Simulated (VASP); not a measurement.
# Ga2CoS4 (I-4) in VASP: further runs, part 2 of 2

VASP 6.6.1. Earlier steps stand in the parts before.

## (3) Relaxation of cell and atoms, PBE, collinear spin, ferromagnetic start, target pressure 2 GPa, at which the enthalpy is minimised

File INCAR:

```
ALGO = Normal ; EDIFF = 1E-6
EDIFFG = -0.01 ; ENCUT = 600
GGA = PE ; IBRION = 2
ISIF = 3 ; ISMEAR = -1
ISPIN = 2 ; LASPH = True
LCHARG = False ; LMAXMIX = 4
LORBIT = 11 ; LREAL = False
LWAVE = False ; MAGMOM = 0 0 2 0 0 0 0
NELM = 150 ; NSW = 40
PREC = Accurate ; PSTRESS = 20
SIGMA = 0.05
```

File KPOINTS:

```
k-points
0
Gamma
  5 5 5
```

File POSCAR:

```
Ga2CoS4
1.0
   -2.6459940000      2.6459940000      5.2568550000
    2.6459940000     -2.6459940000      5.2568550000
    2.6459940000      2.6459940000     -5.2568550000
Ga Co S
2 1 4
Direct
    0.2500000000      0.7500000000      0.5000000000
    0.5000000000      0.5000000000      0.0000000000
    0.0000000000      0.0000000000      0.0000000000
    0.6328080000      0.1251310000      0.0114710000
    0.3786630000      0.3671920000      0.4923230000
    0.8748690000      0.8863400000      0.5076770000
    0.1136600000      0.6213370000      0.9885290000
```

Potentials or basis: VASP PAW PBE potentials, release 64 (Ga_d, Co, S).

The run is started by

```sh
cat potpaw_PBE.64/Ga_d/POTCAR potpaw_PBE.64/Co/POTCAR potpaw_PBE.64/S/POTCAR > POTCAR
mpirun -np 1 vasp_std > vasp.out
```

OUTCAR:

```text
EDIFF = 1E-6
   EDIFFG = -0.01
   ENCUT = 600
   GGA = PE
   IBRION = 2
   ISIF = 3
   ISMEAR = -1
   ISPIN = 2
   LASPH = True
   LORBIT = 11
   LREAL = False
   NELM = 150
   NSW = 40
   PREC = Accurate
   PSTRESS = 20

 ion  position               nearest neighbor table
   1  0.250  0.750  0.500-   5 2.31   4 2.31   7 2.31   6 2.31
   2  0.500  0.500  0.000-   4 2.32   7 2.32   6 2.32   5 2.32
   3  0.000  0.000  0.000-   6 2.27   5 2.27   4 2.27   7 2.27
   4  0.633  0.125  0.011-   3 2.27   1 2.31   2 2.32
   5  0.379  0.367  0.492-   3 2.27   1 2.31   2 2.32
   6  0.875  0.886  0.508-   3 2.27   1 2.31   2 2.32
   7  0.114  0.621  0.989-   3 2.27   1 2.31   2 2.32

  LATTYP: Found a body centered tetragonal cell.
 ALAT       =     5.2919880000
 C/A-ratio  =     1.9867221921

  Lattice vectors:

 A1 = (  -2.6459940000,   2.6459940000,   5.2568550000)
 A2 = (   2.6459940000,  -2.6459940000,   5.2568550000)
 A3 = (   2.6459940000,   2.6459940000,  -5.2568550000)

Analysis of symmetry for initial positions (statically):
[... 213 lines left out ...]
      6     -10.9596      1.00000
[... 1754 lines left out ...]
  energy  without entropy=      -33.0541738076  energy(sigma->0) =      -33.05430156

  enthalpy is  TOTEN    =       -31.2639335953 eV   P V=        1.7904957201

[... ionic steps 4 to 8 ...]

--------------------------------------- Ionic step        9  -------------------------------------------

 number of electron      58.9999997 magnetization       2.9999005

------------------------ aborting loop because EDIFF is reached ----------------------------------------
[... 81 lines left out ...]
--------------------------------------- Ionic step       11  -------------------------------------------

 number of electron      58.9999997 magnetization       2.9999041

 Free energy of the ion-electron system (eV)
  ---------------------------------------------------
  ext. energy  EPLUGINS =         0.00000000
  ---------------------------------------------------
  free energy    TOTEN  =       -33.04247925 eV

  energy without entropy =      -33.04224606  energy(sigma->0) =      -33.04236266

 E-fermi :   4.4463     XC(G=0):  -9.6836

 val. band max:        4.1586478164   @ k =  -0.4000   0.4000   0.0000
 cond. band min:       4.7701299784   @ k =  -0.2000   0.4000   0.2000
 fundamental gap:      0.6114821619
 Fermi energy:         4.4462587689

 spin component 1

 k-point     1 :       0.0000    0.0000    0.0000
  band No.  band energies     occupation
      1     -10.7929      1.00000
      2     -10.7929      1.00000
      3     -10.7904      1.00000
      4     -10.5918      1.00000
      5     -10.5705      1.00000
      6     -10.5705      1.00000
[... 1668 lines left out ...]
  energy  without entropy=      -33.0422460603  energy(sigma->0) =      -33.04236266

  enthalpy is  TOTEN    =       -31.2778680990 eV   P V=        1.7646111532

 reached required accuracy - stopping structural energy minimisation

 total charge

# of ion       s       p       d       tot
------------------------------------------
    1        0.835   0.777  10.057  11.669
    2        0.832   0.767  10.054  11.654
    3        0.406   0.454   7.205   8.065
    4        1.339   2.389   0.000   3.728
    5        1.339   2.389   0.000   3.728
    6        1.339   2.389   0.000   3.728
    7        1.339   2.389   0.000   3.728
--------------------------------------------------
tot          7.429  11.556  27.316  46.301

 magnetization (x)

# of ion       s       p       d       tot
------------------------------------------
    1        0.001   0.007   0.009   0.017
    2        0.004   0.012   0.009   0.026
    3        0.013   0.064   2.112   2.189
    4        0.007   0.085   0.000   0.092
    5        0.007   0.085   0.000   0.092
    6        0.007   0.085   0.000   0.092
    7        0.007   0.085   0.000   0.092
--------------------------------------------------
tot          0.047   0.423   2.130   2.600
```

OSZICAR:

```text
N       E                     dE             d eps       ncg     rms          rms(c)
DAV:   1     0.585719518263E+03    0.58572E+03   -0.28380E+04  3108   0.229E+03
DAV:   2     0.676629508754E+02   -0.51806E+03   -0.50375E+03  3152   0.581E+02
[... 109 lines left out ...]
DAV:   1    -0.330425175953E+02   -0.60738E-03   -0.31752E-03  4344   0.483E-01    0.660E-02
DAV:   2    -0.330425213446E+02   -0.37492E-05   -0.65992E-04  4060   0.399E-01    0.723E-02
DAV:   3    -0.330424870027E+02    0.34342E-04   -0.22061E-04  4064   0.244E-01    0.255E-02
DAV:   4    -0.330424824569E+02    0.45458E-05   -0.23859E-05  3564   0.340E-02    0.135E-02
DAV:   5    -0.330424800013E+02    0.24556E-05   -0.76536E-06  2860   0.419E-02    0.677E-03
DAV:   6    -0.330424792522E+02    0.74906E-06   -0.17942E-06  1876   0.135E-02
  11 F= -.31277868E+02 E0= -.31277752E+02  d E =-.199301E-03  mag=     2.9999
```

CONTCAR:

```text
Ga2CoS4
   1.00000000000000
    -2.6106598102712870    2.6106591364264689    5.1852435552371849
     2.6106598102712870   -2.6106591364264689    5.1852435552371849
     2.6106591364264689    2.6106598102712870   -5.1852435552371849
  Ga              Co              S
     2     1     4
Direct
     0.2500000000000000    0.7500000000000000    0.5000000000000000
     0.5000000000000000    0.5000000000000000    0.0000000000000000
     0.0000000000000000    1.0000000000000000    0.0000000000000000
     0.6357592136200028    0.1277507511286709    0.0213168562539515
     0.3855576426339489    0.3642407863799974    0.4919915375086612
     0.8722492488713289    0.8935661051252803    0.5080084624913387
     0.1064338948747195    0.6144423573660514    0.9786831437460486

  0.00000000E+00  0.00000000E+00  0.00000000E+00
  0.00000000E+00  0.00000000E+00  0.00000000E+00
  0.00000000E+00  0.00000000E+00  0.00000000E+00
  0.00000000E+00  0.00000000E+00  0.00000000E+00
  0.00000000E+00  0.00000000E+00  0.00000000E+00
  0.00000000E+00  0.00000000E+00  0.00000000E+00
  0.00000000E+00  0.00000000E+00  0.00000000E+00
```

It took 41 min on 1 thread of Intel Xeon Platinum 8559C (Emerald Rapids), shared host; peak memory 0.66 GiB.

What came out:

- Free energy: -33.0425 eV
- Relaxed volume: 20.19 Å³/atom
- Relaxed cell: a = 6.365 Å, b = 6.365 Å, c = 6.365 Å, α = 131.57°, β = 131.57°, γ = 70.90°
- Space group after relaxing (to 0.05 Å): I-4 (No. 82)
- Energy change on relaxing (the enthalpy is what falls): +5.2 meV/atom
- Ionic steps: 11
- Pressure after relaxing: 2.0 GPa
- Largest force after relaxing: 0.004 eV/Å
- Band gap on the k mesh: 0.61 eV, indirect (least direct gap 0.76 eV)
- Net moment: 3.00 μB per cell
- Site moments: Ga +0.02, +0.03; Co +2.19; S +0.09 μB
- Valence electrons inside the program's atomic spheres: Ga 11.67, 11.65; Co 8.06; S 3.73

Forces in eV/Å, atoms in the order of the input:
```
Ga   0.000  0.000  0.000
Ga   0.000  0.000  0.000
Co   0.000  0.000  0.000
S    0.002  0.003  0.002
S   -0.003  0.002 -0.002
S    0.003 -0.002 -0.002
S   -0.002 -0.003  0.002
```

The path:
```tsv
step	energy change (eV)	largest force (eV/Å)	pressure (GPa)	volume (Å³)
1	0.0000	0.0118	0.11	147.22
2	0.0460	0.2261	2.81	141.99
3	0.0243	0.1621	1.97	143.43
4	0.0252	0.1654	2.10	143.36
5	0.0258	0.1375	2.09	142.95
6	0.0330	0.0636	2.12	141.74
7	0.0393	0.0493	2.16	141.16
8	0.0307	0.0262	1.71	141.85
9	0.0345	0.0276	1.91	141.52
10	0.0368	0.0115	2.03	141.32
11	0.0362	0.0045	1.98	141.36
```

Final structure:
```
Ga Co S
1.0
    -2.61066    2.61066    5.18524
     2.61066   -2.61066    5.18524
     2.61066    2.61066   -5.18524
Ga Co S
2 1 4
Cartesian
  2.6107 0.0000 2.5926
  0.0000 0.0000 5.1852
  2.6107 -2.6107 5.1852
  -1.2706 1.3819 3.8485
  1.2288 1.3401 1.3368
  1.3819 1.2706 6.5220
  3.8812 1.2288 -1.3368
```

Caveat: the cell is relaxed towards a set pressure, so the enthalpy falls and the energy may rise; an odd mesh through Γ misses points on the zone boundary, where band edges often lie; a cell with one magnetic atom can't hold antiferromagnetic order, which such compounds often take. Expect the measured gap to be larger: semilocal functionals such as PBE lack the derivative discontinuity.
